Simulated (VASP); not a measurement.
# CeSn3 (Pm-3m) in VASP: single point with PBEsol

Aim: the single point of CeSn3 with PBEsol.

Program: VASP 6.6.1. These are calculated values, not measurements. Logs are shortened: lines on timing, memory, paths and dates and some standing lists are left out, and cuts for length are marked.

### Step 1. The cell of the first run

Symmetry: Pm-3m, No. 221, cubic system. The conventional cell has a = 4.711 Å, b = 4.711 Å, c = 4.711 Å, α = 90.00°, β = 90.00°, γ = 90.00°. Within 4.4 Å of Ce (site symmetry m-3m) lie 12 Sn at 3.33 Å. Sn (site symmetry 4/mmm) has 4 Ce at 3.33 Å and 8 Sn at 3.33 Å within 4.4 Å.

### Step 2. Single point, PBEsol, collinear spin, ferromagnetic start

INCAR reads:

```
SYSTEM = CeSn3
  PREC = Accurate
  ENCUT = 520
  EDIFF = 1E-6
  ISMEAR = 0
  SIGMA = 0.1
  LREAL = .False.
  LASPH = .True.
  NELM = 150
  ALGO = Normal
  ISIF = 2
  LWAVE = .False.
  LCHARG = .False.
  ISPIN = 2
  MAGMOM = 1 0 0 0
  LORBIT = 11
  LMAXMIX = 6
  GGA = PS
  NBANDS = 39
```

KPOINTS reads:

```
regular mesh
0
Gamma
  4 4 4
  0 0 0
```

POSCAR reads:

```
CeSn3
1.0
    4.7110000000      0.0000000000      0.0000000000
    0.0000000000      4.7110000000      0.0000000000
    0.0000000000      0.0000000000      4.7110000000
Ce Sn
1 3
Direct
    0.0000000000      0.0000000000      0.0000000000
    0.0000000000      0.5000000000      0.5000000000
    0.5000000000      0.0000000000      0.5000000000
    0.5000000000      0.5000000000      0.0000000000
```

Potentials or basis: VASP PAW PBE potentials, release 64 (Ce, Sn_d).

Run with:

```
$ cat potpaw_PBE.64/Ce/POTCAR potpaw_PBE.64/Sn_d/POTCAR > POTCAR
$ mpirun -np 1 vasp_std > vasp.out
```

OUTCAR:

```text
SYSTEM = CeSn3
   PREC = Accurate
   ENCUT = 520
   EDIFF = 1E-6
   ISMEAR = 0
   LREAL = .False.
   LASPH = .True.
   NELM = 150
   ISIF = 2
   ISPIN = 2
   LORBIT = 11
   GGA = PS

 ion  position               nearest neighbor table
   1  0.000  0.000  0.000-   2 3.33   3 3.33   4 3.33   2 3.33   3 3.33   2 3.33   4 3.33   2 3.33
                             3 3.33   4 3.33   3 3.33   4 3.33
   2  0.000  0.500  0.500-   1 3.33   3 3.33   4 3.33   1 3.33   4 3.33   1 3.33   3 3.33   1 3.33
                             3 3.33   4 3.33   4 3.33   3 3.33
   3  0.500  0.000  0.500-   1 3.33   2 3.33   4 3.33   1 3.33   4 3.33   2 3.33   4 3.33   4 3.33
                             1 3.33   2 3.33   1 3.33   2 3.33
   4  0.500  0.500  0.000-   1 3.33   2 3.33   3 3.33   2 3.33   3 3.33   1 3.33   3 3.33   3 3.33
                             1 3.33   2 3.33   2 3.33   1 3.33

  LATTYP: Found a simple cubic cell.
 ALAT       =     4.7110000000

  Lattice vectors:

 A1 = (   4.7110000000,   0.0000000000,   0.0000000000)
 A2 = (   0.0000000000,   4.7110000000,   0.0000000000)
 A3 = (   0.0000000000,   0.0000000000,   4.7110000000)

Analysis of symmetry for initial positions (statically):
=====================================================================
 Subroutine PRICEL returns:
 Original cell was already a primitive cell.

 Routine SETGRP: Setting up the symmetry group for a
 simple cubic supercell.

 Subroutine GETGRP returns: Found 48 space group operations
 (whereof 48 operations were pure point group operations)
 out of a pool of 48 trial point group operations.

The static configuration has the point symmetry O_h .

Analysis of symmetry for dynamics (positions and initial velocities):
=====================================================================
 Subroutine PRICEL returns:
 Original cell was already a primitive cell.

 Routine SETGRP: Setting up the symmetry group for a
 simple cubic supercell.

 Subroutine GETGRP returns: Found 48 space group operations
 (whereof 48 operations were pure point group operations)
 out of a pool of 48 trial point group operations.

The dynamic configuration has the point symmetry O_h .

Analysis of structural, dynamic, and magnetic symmetry:
=====================================================================
 Subroutine PRICEL returns:
 Original cell was already a primitive cell.

 Routine SETGRP: Setting up the symmetry group for a
 simple cubic supercell.

 Subroutine GETGRP returns: Found 48 space group operations
 (whereof 48 operations were pure point group operations)
 out of a pool of 48 trial point group operations.

The overall configuration has the point symmetry O_h .

 Subroutine INISYM returns: Found 48 space group operations
 (whereof 48 operations are pure point group operations),
 and found     1 'primitive' translations

----------------------------------------------------------------------------------------

                                     Primitive cell

  volume of cell :     104.5537

  direct lattice vectors                    reciprocal lattice vectors
     4.711000000  0.000000000  0.000000000     0.212269157  0.000000000  0.000000000
     0.000000000  4.711000000  0.000000000     0.000000000  0.212269157  0.000000000
     0.000000000  0.000000000  4.711000000     0.000000000  0.000000000  0.212269157

  length of vectors
     4.711000000  4.711000000  4.711000000     0.212269157  0.212269157  0.212269157

  position of ions in fractional coordinates (direct lattice)
     0.000000000  0.000000000  0.000000000
     0.000000000  0.500000000  0.500000000
     0.500000000  0.000000000  0.500000000
     0.500000000  0.500000000  0.000000000

  ion indices of the primitive-cell ions
   primitive index   ion index
                 1           1
                 2           2
                 3           3
                 4           4

----------------------------------------------------------------------------------------

 KPOINTS: regular mesh

Automatic generation of k-mesh.
 Grid dimensions read from file:
[... 24 lines left out ...]
  0.500000  0.000000  0.000000      3.000000
  0.250000  0.250000  0.000000     12.000000
  0.500000  0.250000  0.000000     12.000000
  0.500000  0.500000  0.000000      3.000000
  0.250000  0.250000  0.250000      8.000000
  0.500000  0.250000  0.250000     12.000000
  0.500000  0.500000  0.250000      6.000000
  0.500000  0.500000  0.500000      1.000000
   k-points           NKPTS =     10   k-points in BZ     NKDIM =     10   number of bands    NBANDS=     39
   number of dos      NEDOS =    301   number of ions     NIONS =      4
   total plane-waves  NPLWV =  46656
   dimension x,y,z NGX =    36 NGY =   36 NGZ =   36
   dimension x,y,z NGXF=    72 NGYF=   72 NGZF=   72
   ions per type =               1   3
   NGX,Y,Z   is equivalent  to a cutoff of  12.70, 12.70, 12.70 a.u.
   NGXF,Y,Z  is equivalent  to a cutoff of  25.41, 25.41, 25.41 a.u.
 SYSTEM =  CeSn3
   PREC   = accura    normal or accurate (medium, high low for compatibility)
   ISTART =      0    job   : 0-new  1-cont  2-samecut
   ICHARG =      2    charge: 1-file 2-atom 10-const
   ISPIN  =      2    spin polarized calculation?
   LNONCOLLINEAR =      F non collinear calculations
   LSORBIT =      F    spin-orbit coupling
   LASPH  =      T    aspherical Exc in radial PAW
   ENCUT  =  520.0 eV  38.22 Ry    6.18 a.u.   8.76  8.76  8.76*2*pi/ulx,y,z
   NELM   =    150;   NELMIN=  2; NELMDL= -5     # of ELM steps
   EDIFF  = 0.1E-05   stopping-criterion for ELM
   LREAL  =      F    real-space projection
   EDIFFG = 0.1E-04   stopping-criterion for IOM
   NSW    =      0    number of steps for IOM
   IBRION =     -1    ionic relax: 0-MD 1-quasi-New 2-CG
   NFREE  =      0    steps in history (QN), initial steepest desc. (CG)
   ISIF   =      2    stress and relaxation
   ISYM   =      2    0-nonsym 1-usesym 2-fastsym
   POTIM  = 0.5000    time-step for ionic-motion
   TEBEG  =    0.0;   TEEND  =   0.0 temperature during run
   PSTRESS=    0.0 pullay stress
   NELECT =      54.0000    total number of electrons
   NUPDOWN=      -1.0000    fix difference up-down
   EMIN   =  10.00;   EMAX   =-10.00  energy-range for DOS
   EFERMI =   0.00;   METHOD = LEGACY
   ISMEAR =     0;   SIGMA  =   0.10  broadening in eV -4-tet -1-fermi 0-gaus
   EFERMI_NEDOS =   21; number of points for ismear=-14 and -15
   IALGO  =     38    algorithm
   IMIX   =      4    mixing-type and parameters
     AMIX     =   0.40;   BMIX     =  1.00
     AMIX_MAG =   1.60;   BMIX_MAG =  1.00
  volume/ion in A,a.u.               =      26.14       176.39
  Fermi-wavevector in a.u.,A,eV,Ry     =   1.313489  2.482134 23.473483  1.725252
  Thomas-Fermi vector in A             =   2.443808
   LORBIT       =     11    0 simple, 1 ext, 2 COOP (PROOUT), +10 PAW based schemes
   GGA     = PS    functional components
   LHFCALC =     F    Hartree Fock is set to
   AEXX    =    0.0000 exact exchange contribution
   IVDW    =     0    specifies the selected vdW correction
   LEPSILON=     F    determine dielectric tensor
   LRPA    =     F    only Hartree local field effects (RPA)
 spin polarized calculation
 Gauss-broadening in eV      SIGMA  =   0.10
  energy-cutoff  :      520.00
  volume of cell :      104.55
 maximum number of plane-waves:      2832
 NGX is ok and might be reduce to    36
   NGX = 17   NGY = 17   NGZ = 17

 number of electron      53.9999965 magnetization       0.5317999

 Free energy of the ion-electron system (eV)
  ---------------------------------------------------
  ext. energy  EPLUGINS =         0.00000000
  ---------------------------------------------------
  free energy    TOTEN  =       -21.63973535 eV

  energy without entropy =      -21.61401547  energy(sigma->0) =      -21.62687541

 E-fermi :   8.7188     XC(G=0): -10.8916

 val. band max:        8.7115124784   @ k =   0.5000   0.2500   0.2500
 cond. band min:       8.7410693993   @ k =   0.2500   0.2500   0.0000
 fundamental gap:      0.0295569209
 Fermi energy:         8.7188468655

 spin component 1

 k-point     1 :       0.0000    0.0000    0.0000
  band No.  band energies     occupation
      1     -26.0032      1.00000
      2     -12.6414      1.00000
      3     -12.6398      1.00000
      4     -12.6398      1.00000
      5     -12.6398      1.00000
      6     -12.5044      1.00000
[... 409 lines left out ...]
     38      12.6084      0.00000
     39      12.6084      0.00000
 Fermi energy:         8.7188468655

 spin component 2

 k-point     1 :       0.0000    0.0000    0.0000
  band No.  band energies     occupation
      1     -25.8113      1.00000
      2     -12.6381      1.00000
      3     -12.6360      1.00000
      4     -12.6360      1.00000
      5     -12.6360      1.00000
      6     -12.4994      1.00000
[... 409 lines left out ...]
     38      12.6966      0.00000
     39      12.6966      0.00000

------------------------ aborting loop because EDIFF is reached ----------------------------------------

  FORCE on cell =-STRESS in cart. coord.  units (eV):
  Direction    XX          YY          ZZ          XY          YZ          ZX
  --------------------------------------------------------------------------------------
  -------------------------------------------------------------------------------------
  Total       -2.1043877     -2.1043877     -2.1043877      0.0000000      0.0000000     -0.0000000
  in kB      -32.2475728    -32.2475728    -32.2475728      0.0000000      0.0000000     -0.0000000
  external PRESSURE =     -32.2475728 kB  Pullay stress =       0.0000000 kB

 VOLUME and BASIS-vectors are now :
 -----------------------------------------------------------------------------
  energy-cutoff  :      520.00
  volume of cell :      104.55
      direct lattice vectors                 reciprocal lattice vectors
     4.711000000  0.000000000  0.000000000     0.212269157  0.000000000  0.000000000
     0.000000000  4.711000000  0.000000000     0.000000000  0.212269157  0.000000000
     0.000000000  0.000000000  4.711000000     0.000000000  0.000000000  0.212269157

 POSITION                                       TOTAL-FORCE (eV/Angst)
 -----------------------------------------------------------------------------------
      0.00000      0.00000      0.00000         0.000000      0.000000      0.000000
      0.00000      2.35550      2.35550         0.000000      0.000000      0.000000
      2.35550      0.00000      2.35550         0.000000      0.000000      0.000000
      2.35550      2.35550      0.00000         0.000000      0.000000      0.000000
 -----------------------------------------------------------------------------------
    total drift:                                0.000000      0.000000      0.000000

  FREE ENERGIE OF THE ION-ELECTRON SYSTEM (eV)
  ---------------------------------------------------
  free  energy   TOTEN  =       -21.6397353456 eV

  energy  without entropy=      -21.6140154700  energy(sigma->0) =      -21.62687541

 total charge

# of ion       s       p       d       f       tot
--------------------------------------------------
    1        2.016   5.662   0.863   1.093   9.634
    2        1.212   1.070   9.977   0.000  12.259
    3        1.212   1.070   9.977   0.000  12.259
    4        1.212   1.070   9.977   0.000  12.259
--------------------------------------------------
tot          5.653   8.871  30.793   1.093  46.410

 magnetization (x)

# of ion       s       p       d       f       tot
--------------------------------------------------
    1       -0.001   0.000   0.014   0.384   0.397
    2        0.003   0.015   0.001   0.000   0.019
    3        0.003   0.015   0.001   0.000   0.019
    4        0.003   0.015   0.001   0.000   0.019
--------------------------------------------------
tot          0.007   0.046   0.016   0.384   0.453
```

Wall time 75 s (1 thread of Intel Xeon Platinum 8488C (Sapphire Rapids), shared host); peak memory 0.28 GiB.

Results:

| Item | Value |
| --- | --- |
| Free energy | -21.6397 eV |
| Pressure | -3.2 GPa |
| Net moment | 0.53 μB per cell |
| Site moments | Ce +0.40; Sn +0.02 μB |
| Valence electrons inside the program's atomic spheres | Ce 9.63; Sn 12.26 |

Caveat: the magnetic or orbital state may not be the lowest; the cell stands under tension; the PAW data sets were made with another functional, which shifts forces and pressure a little; spin-orbit coupling is left out, which moves the levels of the heavy elements; semilocal functionals describe open f shells poorly, which spoils levels, moments and volumes.
